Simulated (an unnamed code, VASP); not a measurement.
**NbMoS4 in two plane-wave programs**

Wanted: the spread between two codes on one cell, functional and k mesh. The structure shown is the end of the VASP relaxation below.

Calculated with the unnamed code; plane waves, with VASP 6.6.1 beside it; single point at LDA and band structure at LDA.

### Step 1. The structure

The cell holds 6 atoms: 4 S, 1 Mo and 1 Nb. Its edges and angles: a = 5.703 Å, b = 3.286 Å, c = 18.118 Å, α = 90.0°, β = 90.0°, γ = 90.0°. It derives from NbMoS4. As first built, before any earlier steps moved the atoms (in the runner's words): kind sheets cut from a layered crystal; sheets 1. Vacuum lies along c.

As a file:

```xyz
6
Lattice="5.7031 0.0000 0.0000 0.0000 3.2861 0.0000 0.0000 0.0000 18.1184" Properties=species:S:1:pos:R:3
S     5.6442    0.0000   10.5905
S     2.8675    1.6430   10.5610
S     2.8678    1.6430    7.5563
S     5.6439    0.0000    7.5265
Mo    3.7926    0.0000    9.0585
Nb    0.9064    1.6430    9.0582
```

### Step 2. VASP: relaxation, LDA

This run makes the geometry at which the two programs are then compared.

Lines of VASP's logs that name or quote its potential files are left out.

Contents of INCAR:

```
SYSTEM = NbMoS4
PREC = Normal
ENCUT = 300
EDIFF = 1E-05
NELM = 120
ISMEAR = 0
SIGMA = 0.05
LREAL = .FALSE.
ALGO = Fast
GGA = CA
NBANDS = 29
ISPIN = 2
MAGMOM = 0.6 0.6 0 0 0 0
LMAXMIX = 4
LORBIT = 11
LWAVE = .FALSE.
LCHARG = .FALSE.
KPAR = 2
IBRION = 2
NSW = 40
ISIF = 2
EDIFFG = -0.03
POTIM = 0.4
MAXMIX = 40
IDIPOL = 3
LDIPOL = .TRUE.
DIPOL = 0.5 0.5 0.5
```

Contents of POSCAR:

```
NbMoS4
1.0
    5.7030694290      0.0000000000      0.0000000000
    0.0000000000      3.2860748100      0.0000000000
    0.0000000000      0.0000000000     18.1184382997
S Mo Nb
4 1 1
Direct
    0.9904068030      0.0000000000      0.5860570390
    0.5020289570      0.5000000000      0.5838360900
    0.5021627840      0.5000000000      0.4161242300
    0.9903267730      0.0000000000      0.4139429610
    0.6664211680      0.0000000000      0.4999334870
    0.1575429340      0.5000000000      0.4998689500
```

Contents of KPOINTS:

```
Automatic mesh
0
Gamma
4 7 1
0 0 0
```

Potentials, in the order of the species: S, Mo and Nb_pv (LDA family, release 64).

Command:

```sh
$ mpirun -np 2 vasp_std
```

Numbers of over 12 decimals in the logs are rounded to 6 here.

What it wrote:

```text
[banner, memory and clock lines left out]
running    2 mpi-ranks, on    1 nodes
 distrk:  each k-point on    1 cores,    2 groups
 distr:  one band on    1 cores,    1 groups

 POSCAR found type information on POSCAR S MoNb
 POSCAR found :  3 types and       6 ions
 LDA part: xc-table for (Slater(with rela. corr.)+CA(PZ))
 , standard interpolation
 POSCAR, INCAR and KPOINTS ok, starting setup
 FFT: planning ... GRIDC
 FFT: planning ... GRID_SOFT
 FFT: planning ... GRID
 WAVECAR not read
 entering main loop
       N       E                     dE             d eps       ncg     rms          rms(c)
DAV:   1     0.225830301530E+03    0.22583E+03   -0.13170E+04  1600   0.711E+02
DAV:   2    -0.231919326576E+02   -0.24902E+03   -0.24375E+03  1961   0.234E+02
DAV:   3    -0.500835659945E+02   -0.26892E+02   -0.26521E+02  1691   0.751E+01
DAV:   4    -0.510880481149E+02   -0.10045E+01   -0.99758E+00  2112   0.188E+01
DAV:   5    -0.511087947280E+02   -0.20747E-01   -0.20716E-01  1858   0.229E+00    0.363E+01
RMM:   6    -0.483971767137E+02    0.27116E+01   -0.10279E+01  1545   0.145E+01    0.121E+01
RMM:   7    -0.482528148142E+02    0.14436E+00   -0.27986E+00  1430   0.837E+00    0.114E+01
RMM:   8    -0.479974573821E+02    0.25536E+00   -0.20288E+00  1525   0.636E+00    0.377E+00
RMM:   9    -0.477664834696E+02    0.23097E+00   -0.44674E-01  1609   0.397E+00    0.147E+00
RMM:  10    -0.477579399959E+02    0.85435E-02   -0.96838E-02  1431   0.176E+00    0.148E+00
RMM:  11    -0.477701879596E+02   -0.12248E-01   -0.35506E-02  1557   0.892E-01    0.630E-01
RMM:  12    -0.477683134918E+02    0.18745E-02   -0.12679E-02  1472   0.547E-01    0.345E-01
RMM:  13    -0.477767314826E+02   -0.84180E-02   -0.49511E-03  1651   0.303E-01    0.217E-01
RMM:  14    -0.477807410259E+02   -0.40095E-02   -0.15177E-03  1447   0.182E-01    0.126E-01
[...]
RMM:  18    -0.477820693550E+02   -0.23430E-04   -0.27383E-05  1014   0.337E-02    0.213E-02
RMM:  19    -0.477821243949E+02   -0.55040E-04   -0.74462E-06   910   0.187E-02    0.128E-02
RMM:  20    -0.477821906618E+02   -0.66267E-04   -0.43437E-06   897   0.130E-02    0.566E-03
RMM:  21    -0.477822383205E+02   -0.47659E-04   -0.22964E-06   841   0.103E-02    0.516E-03
RMM:  22    -0.477822871793E+02   -0.48859E-04   -0.23156E-06   746   0.783E-03    0.457E-03
RMM:  23    -0.477823099327E+02   -0.22753E-04   -0.14414E-06   722   0.717E-03    0.175E-03
RMM:  24    -0.477823251351E+02   -0.15202E-04   -0.12491E-06   677   0.619E-03    0.224E-03
RMM:  25    -0.477823284476E+02   -0.33125E-05   -0.55376E-07   587   0.555E-03
   1 F= -.47782328E+02 E0= -.47780064E+02  d E =-.477823E+02  mag=    -0.0001
[...]
2 F= -.47797315E+02 E0= -.47795293E+02  d E =-.149868E-01  mag=    -0.0000
[...]
3 F= -.47799331E+02 E0= -.47797466E+02  d E =-.170028E-01  mag=    -0.0003
[...]
4 F= -.47799335E+02 E0= -.47797478E+02  d E =-.170067E-01  mag=    -0.0002
[...]
5 F= -.47799685E+02 E0= -.47797920E+02  d E =-.349784E-03  mag=    -0.0014
[...]
6 F= -.47799766E+02 E0= -.47798029E+02  d E =-.431203E-03  mag=     0.0000
 curvature:  -0.79 expect dE=-0.227E-03 dE for cont linesearch -0.406E-06
 trial: gam= 0.52875 g(F)=  0.286E-03 g(S)=  0.000E+00 ort = 0.165E-04 (trialstep = 0.119E+01)
 search vector abs. value=  0.451E-03
 bond charge predicted
       N       E                     dE             d eps       ncg     rms          rms(c)
DAV:   1    -0.477996599602E+02    0.10239E-03   -0.40389E-02  1392   0.134E+00    0.103E-01
RMM:   2    -0.477998268053E+02   -0.16685E-03   -0.36447E-03  1686   0.405E-01    0.154E-01
RMM:   3    -0.478000245213E+02   -0.19772E-03   -0.88262E-04  1715   0.193E-01    0.547E-02
RMM:   4    -0.478000458977E+02   -0.21376E-04   -0.17054E-04  1514   0.707E-02    0.450E-02
RMM:   5    -0.478000468502E+02   -0.95258E-06   -0.25689E-05   961   0.374E-02
   7 F= -.47800047E+02 E0= -.47798335E+02  d E =-.280543E-03  mag=     0.0001
 trial-energy change:   -0.000281  1 .order   -0.000248   -0.000351   -0.000145
 step:   2.0358(harm=  2.0358)  dis= 0.00403  next Energy=   -47.800066 (dE=-0.300E-03)
 reached required accuracy - stopping structural energy minimisation
```

OUTCAR, selected parts (step 2):

```text
ion  position               nearest neighbor table
   1  0.990  0.000  0.586-   5 2.42   6 2.46   6 2.46
   2  0.502  0.500  0.584-   5 2.43   5 2.43   6 2.48
   3  0.502  0.500  0.416-   5 2.43   5 2.43   6 2.48
   4  0.990  0.000  0.414-   5 2.42   6 2.46   6 2.46
   5  0.666  0.000  0.500-   4 2.42   1 2.42   3 2.43   3 2.43   2 2.43   2 2.43   6 3.25   6 3.25
                             6 3.33   6 3.33
   6  0.158  0.500  0.500-   4 2.46   4 2.46   1 2.46   1 2.46   3 2.48   2 2.48   5 3.25   5 3.25
                             5 3.33   5 3.33

  LATTYP: Found a simple orthorhombic cell.
 ALAT       =     3.2860748100
 B/A-ratio  =     1.7355263525
 C/A-ratio  =     5.5137023188

 Subroutine GETGRP returns: Found  2 space group operations
 (whereof  2 operations were pure point group operations)

The static configuration has the point symmetry C_1h.

 Found     12 irreducible k-points:

   k-points           NKPTS =     12   k-points in BZ     NKDIM =     12   number of bands    NBANDS=     29

   dimension x,y,z NGX =    24 NGY =   14 NGZ =   80
   dimension x,y,z NGXF=    48 NGYF=   28 NGZF=  160

   ENCUT  =  300.0 eV  22.05 Ry    4.70 a.u.   8.05  4.64 25.59*2*pi/ulx,y,z

   NELECT =      41.0000    total number of electrons

 k-points in reciprocal lattice and weights: Automatic mesh
   0.00000000  0.00000000  0.00000000       0.036
   0.25000000  0.00000000  0.00000000       0.071
   0.50000000  0.00000000  0.00000000       0.036
   0.00000000  0.14285714  0.00000000       0.071
   0.25000000  0.14285714  0.00000000       0.143
   0.50000000  0.14285714  0.00000000       0.071
   0.00000000  0.28571429  0.00000000       0.071
   0.25000000  0.28571429  0.00000000       0.143
   0.50000000  0.28571429  0.00000000       0.071
   0.00000000  0.42857143  0.00000000       0.071
   0.25000000  0.42857143  0.00000000       0.143
   0.50000000  0.42857143  0.00000000       0.071

 dipolmoment           0.000000      0.000000      0.000129 electrons x Angstroem

 average (electrostatic) potential at core
       1 -94.1093       2 -94.2340       3 -94.2348       4 -94.1103       5 -46.3753
       6 -43.0490

 E-fermi :  -2.7921

 spin component 1
 k-point     1 :       0.0000    0.0000    0.0000
  band No.  band energies     occupation
    ...
     16      -4.1511      1.00000
     17      -4.0108      1.00000
     18      -3.8812      1.00000
     19      -3.7731      1.00000
     20      -3.0289      1.00000
     21      -2.0292      0.00000
     22      -0.3439      0.00000
     23       0.0855      0.00000
     24       0.1025      0.00000
     25       0.1783      0.00000
    ...

 k-point     2 :       0.2500    0.0000    0.0000
  band No.  band energies     occupation
    ...
     16      -4.4345      1.00000
     17      -3.9866      1.00000
     18      -3.9820      1.00000
     19      -3.4805      1.00000
     20      -3.2602      1.00000
     21      -2.2448      0.00000
     22      -0.3746      0.00000
     23      -0.1053      0.00000
     24      -0.0728      0.00000
     25       0.4496      0.00000
    ...

 k-point     3 :       0.5000    0.0000    0.0000
  band No.  band energies     occupation
    ...
     16      -4.7890      1.00000
     17      -4.3713      1.00000
     18      -3.7381      1.00000
     19      -3.5765      1.00000
     20      -3.1383      1.00000
     21      -2.7647      0.21895
     22      -0.3693      0.00000
     23      -0.2977      0.00000
     24       0.0730      0.00000
     25       0.2599      0.00000
    ...

 k-point     4 :       0.0000    0.1429    0.0000
  band No.  band energies     occupation
    ...
     16      -4.6757      1.00000
     17      -4.5940      1.00000
     18      -4.0302      1.00000
     19      -3.4694      1.00000
     20      -2.8818      0.99438
     21      -2.2203      0.00000
     22      -0.5258      0.00000
     23      -0.0449      0.00000
     24       0.1053      0.00000
     25       0.4081      0.00000
    ...

 k-point     5 :       0.2500    0.1429    0.0000
  band No.  band energies     occupation
    ...
     16      -4.7774      1.00000
     17      -4.6735      1.00000
     18      -3.8618      1.00000
     19      -3.4180      1.00000
     20      -3.1442      1.00000
     21      -2.4807      0.00000
     22      -0.3994      0.00000
     23      -0.1349      0.00000
     24      -0.0980      0.00000
     25       0.3350      0.00000
    ...

 k-point     6 :       0.5000    0.1429    0.0000
  band No.  band energies     occupation
    ...
     17      -4.5648      1.00000
     18      -3.5380      1.00000
     19      -3.3644      1.00000
     20      -3.2324      1.00000
     21      -2.8928      0.99780
     22      -0.6026      0.00000
     23      -0.2089      0.00000
     24      -0.1239      0.00000
     25       0.1208      0.00000
     26       0.3933      0.00000
    ...

  Total       -4.2020503     -3.6231139     -0.3497515      0.0000000      0.0000000      0.0003271
  in kB      -19.8273634    -17.0956535     -1.6503017      0.0000000      0.0000000      0.0015436
  external PRESSURE =     -12.8577729 kB  Pullay stress =       0.0000000 kB

  energy-cutoff  :      300.00
  volume of cell :      339.55
      direct lattice vectors                 reciprocal lattice vectors
     5.703069429  0.000000000  0.000000000     0.175344174  0.000000000  0.000000000
     0.000000000  3.286074810  0.000000000     0.000000000  0.304314435  0.000000000
     0.000000000  0.000000000 18.118438300     0.000000000  0.000000000  0.055192395

 POSITION                                       TOTAL-FORCE (eV/Angst)
 -----------------------------------------------------------------------------------
      5.64417      0.00000     10.59054        -0.005710      0.000000     -0.004551
      2.86755      1.64304     10.56100        -0.004471      0.000000      0.013512
      2.86775      1.64304      7.55633        -0.003905      0.000000     -0.020531
      5.64395      0.00000      7.52650        -0.006796      0.000000     -0.001975
      3.79256      0.00000      9.05850        -0.003512      0.000000      0.005978
      0.90639      1.64304      9.05815         0.024394      0.000000      0.007567
 -----------------------------------------------------------------------------------
    total drift:                               -0.008823      0.000000     -0.005219

  FREE ENERGIE OF THE ION-ELECTRON SYSTEM (eV)
  ---------------------------------------------------
  free  energy   TOTEN  =       -47.8000468502 eV

  energy  without entropy=      -47.7966231107  energy(sigma->0) =      -47.79833498

 reached required accuracy - stopping structural energy minimisation

 vacuum level on the upper side and lower side of the slab         3.351         3.350

 total charge
# of ion       s       p       d       tot
------------------------------------------
    1        1.355   2.363   0.000   3.718
    2        1.356   2.341   0.000   3.698
    3        1.356   2.341   0.000   3.698
    4        1.355   2.363   0.000   3.718
    5        0.417   0.597   4.398   5.412
    6        0.352   6.436   3.109   9.897
--------------------------------------------------
tot          6.192  16.441   7.507  30.140

 magnetization (x)
# of ion       s       p       d       tot
------------------------------------------
    1        0.000   0.000   0.000   0.000
    2        0.000   0.000   0.000   0.000
    3        0.000   0.000   0.000   0.000
    4        0.000   0.000   0.000   0.000
    5       -0.000  -0.000  -0.000  -0.000
    6       -0.000  -0.000  -0.000  -0.000
--------------------------------------------------
tot          0.000   0.000  -0.000   0.000

[... 5 further parts left out ...]
```

The data set Mo keeps the semicore shell frozen, which is cheaper and a little less accurate. The run keeps the 2 symmetry operations of its start, so it cannot find a distortion of lower symmetry.

(Part 1 of 3 ends here.)

[Lines on the potential files, build, host, timing and source positions are cut from VASP's logs without a mark.]

[Logs are printed without paths, hosts, clocks, repeated set-up lines and the standing remarks that a program may print on its own settings, such as how far it seeks lower states.]

[Hosts, paths, dates, database ids (printed as entryN), source tags and the programs' standing remarks are cut or masked in the printed files.]
